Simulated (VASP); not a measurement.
# Rb2MnF5 (a cell with a defect) in VASP: notebook, part 2 of 2

VASP 6.6.1. Earlier steps stand in the parts before.

### 3 Relaxation of the atoms, PBEsol+U, collinear spin, ferromagnetic start

Input file INCAR:

```
SYSTEM = Rb2MnF5
PREC = Accurate ; ENCUT = 520
EDIFF = 1E-6 ; ISMEAR = -1
SIGMA = 0.01 ; LREAL = Auto
LASPH = .TRUE. ; NELM = 150
ALGO = Normal ; ISIF = 2
LWAVE = .FALSE. ; LCHARG = .FALSE.
ISPIN = 2 ; MAGMOM = 0 0 0 0 0 0 0 0 0 0 0 0 4 4 4 4 4 3 0 0 0 0 0 0 0 0 0 0 0 0 0 0 0 0 0 0 0 0 0 0 0 0 0 0 0 0 0 0
LORBIT = 11 ; NUPDOWN = 23.0
LMAXMIX = 4 ; LDAU = .TRUE.
LDAUTYPE = 2 ; LDAUL = -1 2 -1
LDAUU = 0 4 0 ; LDAUJ = 0 0 0
LDAUPRINT = 1 ; GGA = PS
IBRION = 2 ; NSW = 80
EDIFFG = -0.025 ; NELECT = 395.0
NCORE = 4
```

Input file KPOINTS:

```
Automatic mesh
0
G
  1 1 1
  0 0 0
```

Input file POSCAR:

```
Rb2MnF5
1.0
    6.0194888600      6.0194888600      0.0000000000
   -6.0194888600      6.0194888600      0.0000000000
    0.0000000000      0.0000000000     12.5338712700
Rb Mn F
12 6 30
Direct
    0.2500000000      0.2500000000      0.1666670000
    0.7500000000      0.7500000000      0.1666670000
    0.2500000000      0.7500000000      0.1666670000
    0.7500000000      0.2500000000      0.1666670000
    0.2500000000      0.2500000000      0.5000000000
    0.7500000000      0.7500000000      0.5000000000
    0.2500000000      0.7500000000      0.5000000000
    0.7500000000      0.2500000000      0.5000000000
    0.2500000000      0.2500000000      0.8333330000
    0.7500000000      0.7500000000      0.8333330000
    0.2500000000      0.7500000000      0.8333330000
    0.7500000000      0.2500000000      0.8333330000
    0.0000000000      0.0000000000      0.0000000000
    0.5000000000      0.5000000000      0.0000000000
    0.0000000000      0.0000000000      0.3333330000
    0.5000000000      0.5000000000      0.3333330000
    0.0000000000      0.0000000000      0.6666670000
    0.5000000000      0.5000000000      0.6666670000
    0.0000000000      0.0000000000      0.1666670000
    0.5000000000      0.5000000000      0.1666670000
    0.2802030000      0.5000000000      0.0000000000
    0.7802030000      0.0000000000      0.0000000000
    0.0000000000      0.7802030000      0.0000000000
    0.5000000000      0.2802030000      0.0000000000
    0.2197970000      0.0000000000      0.0000000000
    0.7197970000      0.5000000000      0.0000000000
    0.0000000000      0.2197970000      0.0000000000
    0.5000000000      0.7197970000      0.0000000000
    0.0000000000      0.0000000000      0.5000000000
    0.5000000000      0.5000000000      0.5079780000
    0.2802030000      0.5000000000      0.3333330000
    0.7802030000      0.0000000000      0.3333330000
    0.0000000000      0.7802030000      0.3333330000
    0.5000000000      0.2802030000      0.3333330000
    0.2197970000      0.0000000000      0.3333330000
    0.7197970000      0.5000000000      0.3333330000
    0.0000000000      0.2197970000      0.3333330000
    0.5000000000      0.7197970000      0.3333330000
    0.0000000000      0.0000000000      0.8333330000
    0.5000000000      0.5000000000      0.8253550000
    0.2919980000      0.5000000000      0.6666670000
    0.7802030000      0.0000000000      0.6666670000
    0.0000000000      0.7802030000      0.6666670000
    0.5000000000      0.2919980000      0.6666670000
    0.2197970000      0.0000000000      0.6666670000
    0.7080020000      0.5000000000      0.6666670000
    0.0000000000      0.2197970000      0.6666670000
    0.5000000000      0.7080020000      0.6666670000
```

Potentials or basis: VASP PAW PBE potentials, release 64 (Rb_sv, Mn_pv, F).

On the command line:

```bash
$ cat potpaw_PBE.64/Rb_sv/POTCAR potpaw_PBE.64/Mn_pv/POTCAR potpaw_PBE.64/F/POTCAR > POTCAR
$ mpirun -np 8 vasp_gam > vasp.out
```

Run time: 35 min. Hardware: 8 MPI ranks of AMD EPYC 7R43 (Zen 3), shared host; peak memory 0.24 GiB.

The run converged. Its results:

```
Free energy                                           : -246.3291 eV
Energy gained by relaxing                             : 7.7 meV/atom
Ionic steps                                           : 18
Largest force after relaxing                          : 0.022 eV/Å
Net moment                                            : 23.00 μB per cell
Site moments                                          : Rb +0.00; Mn +3.82, +3.80, +3.03 (each value once); F +0.08, +0.09, -0.00, -0.01, +0.00 (each value once) μB
Valence electrons inside the program's atomic spheres : Rb 7.31; Mn 11.41, 11.43, 11.61 (each value once); F 6.09, 6.08, 6.07, 6.06 (each value once)
```

Forces in eV/Å, atoms in the order of the input:
```
Rb   0.000 -0.001  0.000
Rb   0.000  0.001  0.000
Rb  -0.001  0.000  0.000
Rb   0.001  0.000  0.000
Rb   0.000 -0.003  0.005
Rb   0.000  0.003  0.005
Rb  -0.003  0.000  0.005
Rb   0.003  0.000  0.005
Rb   0.000 -0.003 -0.005
Rb   0.000  0.003 -0.005
Rb  -0.003  0.000 -0.005
Rb   0.003  0.000 -0.005
Mn   0.000  0.000 -0.015
Mn   0.000  0.000  0.000
Mn   0.000  0.000  0.015
Mn   0.000  0.000  0.000
Mn   0.000  0.000  0.000
Mn   0.000  0.000  0.000
F    0.000  0.000  0.000
F    0.000  0.000  0.000
F    0.001  0.001 -0.011
F    0.006  0.006  0.016
F   -0.006  0.006  0.016
F   -0.001  0.001 -0.011
F   -0.006 -0.006  0.016
F   -0.001 -0.001 -0.011
F    0.006 -0.006  0.016
F    0.001 -0.001 -0.011
F    0.000  0.000  0.022
F    0.000  0.000  0.013
F    0.001  0.001  0.011
F    0.006  0.006 -0.016
F   -0.006  0.006 -0.016
F   -0.001  0.001  0.011
F   -0.006 -0.006 -0.016
F   -0.001 -0.001  0.011
F    0.006 -0.006 -0.016
F    0.001 -0.001  0.011
F    0.000  0.000 -0.022
F    0.000  0.000 -0.013
F   -0.009 -0.009  0.000
F   -0.004 -0.004  0.000
F    0.004 -0.004  0.000
F    0.009 -0.009  0.000
F    0.004  0.004  0.000
F    0.009  0.009  0.000
F   -0.004  0.004  0.000
F   -0.009  0.009  0.000
```

The path:
| step | energy change (eV) | largest force (eV/Å) | pressure (GPa) |
| --- | --- | --- | --- |
| 1 | 0.0000 | 1.4320 | -0.79 |
| 2 | -0.2251 | 0.1658 | -1.29 |
| 3 | -0.2256 | 0.1526 | -1.32 |
| 4 | -0.2378 | 0.1341 | -1.20 |
| 5 | -0.2531 | 0.2331 | -0.87 |
| 6 | -0.2597 | 0.2405 | -0.87 |
| 7 | -0.2800 | 0.2667 | -0.85 |
| 8 | -0.3171 | 0.3585 | -0.80 |
| 9 | -0.3080 | 0.5508 | -0.59 |
| 10 | -0.3320 | 0.4135 | -0.74 |
| 11 | -0.3577 | 0.2323 | -0.85 |
| 12 | -0.3594 | 0.1977 | -0.89 |
| 13 | -0.3644 | 0.0964 | -0.93 |
| 14 | -0.3660 | 0.0726 | -0.97 |
| 15 | -0.3676 | 0.0327 | -0.98 |
| 16 | -0.3686 | 0.0325 | -0.98 |
| 17 | -0.3686 | 0.0470 | -0.98 |
| 18 | -0.3695 | 0.0215 | -0.97 |

Final structure:
```
CELL_PARAMETERS angstrom
6.01949 6.01949 0.00000
-6.01949 6.01949 0.00000
0.00000 0.00000 12.53387
ATOMIC_POSITIONS crystal
Rb 0.24828 0.24828 0.16667
Rb 0.75172 0.75172 0.16667
Rb 0.24828 0.75172 0.16667
Rb 0.75172 0.24828 0.16667
Rb 0.24393 0.24393 0.49715
Rb 0.75607 0.75607 0.49715
Rb 0.24393 0.75607 0.49715
Rb 0.75607 0.24393 0.49715
Rb 0.24393 0.24393 0.83618
Rb 0.75607 0.75607 0.83618
Rb 0.24393 0.75607 0.83618
Rb 0.75607 0.24393 0.83618
Mn 0.00000 0.00000 0.00095
Mn 0.50000 0.50000 0.99876
Mn 0.00000 0.00000 0.33239
Mn 0.50000 0.50000 0.33458
Mn 0.00000 0.00000 0.66667
Mn 0.50000 0.50000 0.66667
F 0.00000 0.00000 0.16667
F 0.50000 0.50000 0.16667
F 0.28197 0.50000 0.99354
F 0.77950 0.00000 0.00023
F 0.00000 0.77950 0.00023
F 0.50000 0.28197 0.99354
F 0.22050 0.00000 0.00023
F 0.71803 0.50000 0.99354
F 0.00000 0.22050 0.00023
F 0.50000 0.71803 0.99354
F 0.00000 0.00000 0.49963
F 0.50000 0.50000 0.51812
F 0.28197 0.50000 0.33980
F 0.77950 0.00000 0.33310
F 0.00000 0.77950 0.33310
F 0.50000 0.28197 0.33980
F 0.22050 0.00000 0.33310
F 0.71803 0.50000 0.33980
F 0.00000 0.22050 0.33310
F 0.50000 0.71803 0.33980
F 0.00000 0.00000 0.83371
F 0.50000 0.50000 0.81521
F 0.28620 0.50000 0.66667
F 0.77952 0.00000 0.66667
F 0.00000 0.77952 0.66667
F 0.50000 0.28620 0.66667
F 0.22048 0.00000 0.66667
F 0.71380 0.50000 0.66667
F 0.00000 0.22048 0.66667
F 0.50000 0.71380 0.66667
```

Eigenvalues of the final occupation matrices:
| site | spin | trace | eigenvalues |
| --- | --- | --- | --- |
| site 13 d | 1 | 4.30 | 0.40 0.96 0.96 0.97 1.00 |
| site 13 d | 2 | 0.52 | 0.05 0.05 0.07 0.12 0.24 |
| site 14 d | 1 | 4.29 | 0.42 0.96 0.96 0.97 0.97 |
| site 14 d | 2 | 0.54 | 0.05 0.05 0.07 0.11 0.26 |
| site 15 d | 1 | 4.30 | 0.40 0.96 0.96 0.97 1.00 |
| site 15 d | 2 | 0.52 | 0.05 0.05 0.07 0.12 0.24 |
| site 16 d | 1 | 4.29 | 0.42 0.96 0.96 0.97 0.97 |
| site 16 d | 2 | 0.54 | 0.05 0.05 0.07 0.11 0.26 |
| site 17 d | 1 | 4.30 | 0.40 0.96 0.96 0.97 1.00 |
| site 17 d | 2 | 0.52 | 0.05 0.05 0.07 0.12 0.24 |
| site 18 d | 1 | 3.90 | 0.48 0.49 0.98 0.98 0.98 |
| site 18 d | 2 | 0.91 | 0.10 0.10 0.11 0.28 0.33 |

Caveat: the k points lie up to 0.74 Å⁻¹ apart; the cell carries a net charge on a neutralising background, which shifts energy and pressure; the cell is charged against a uniform background, so pressure and absolute levels hang on convention; the PAW data sets were made with another functional, which shifts forces and pressure a little; the total moment is fixed, so each spin has its own Fermi level; only a ferromagnetic start was run, and an antiferromagnetic order may lie lower in energy. The state reached can hang on the start; a lower one may exist.
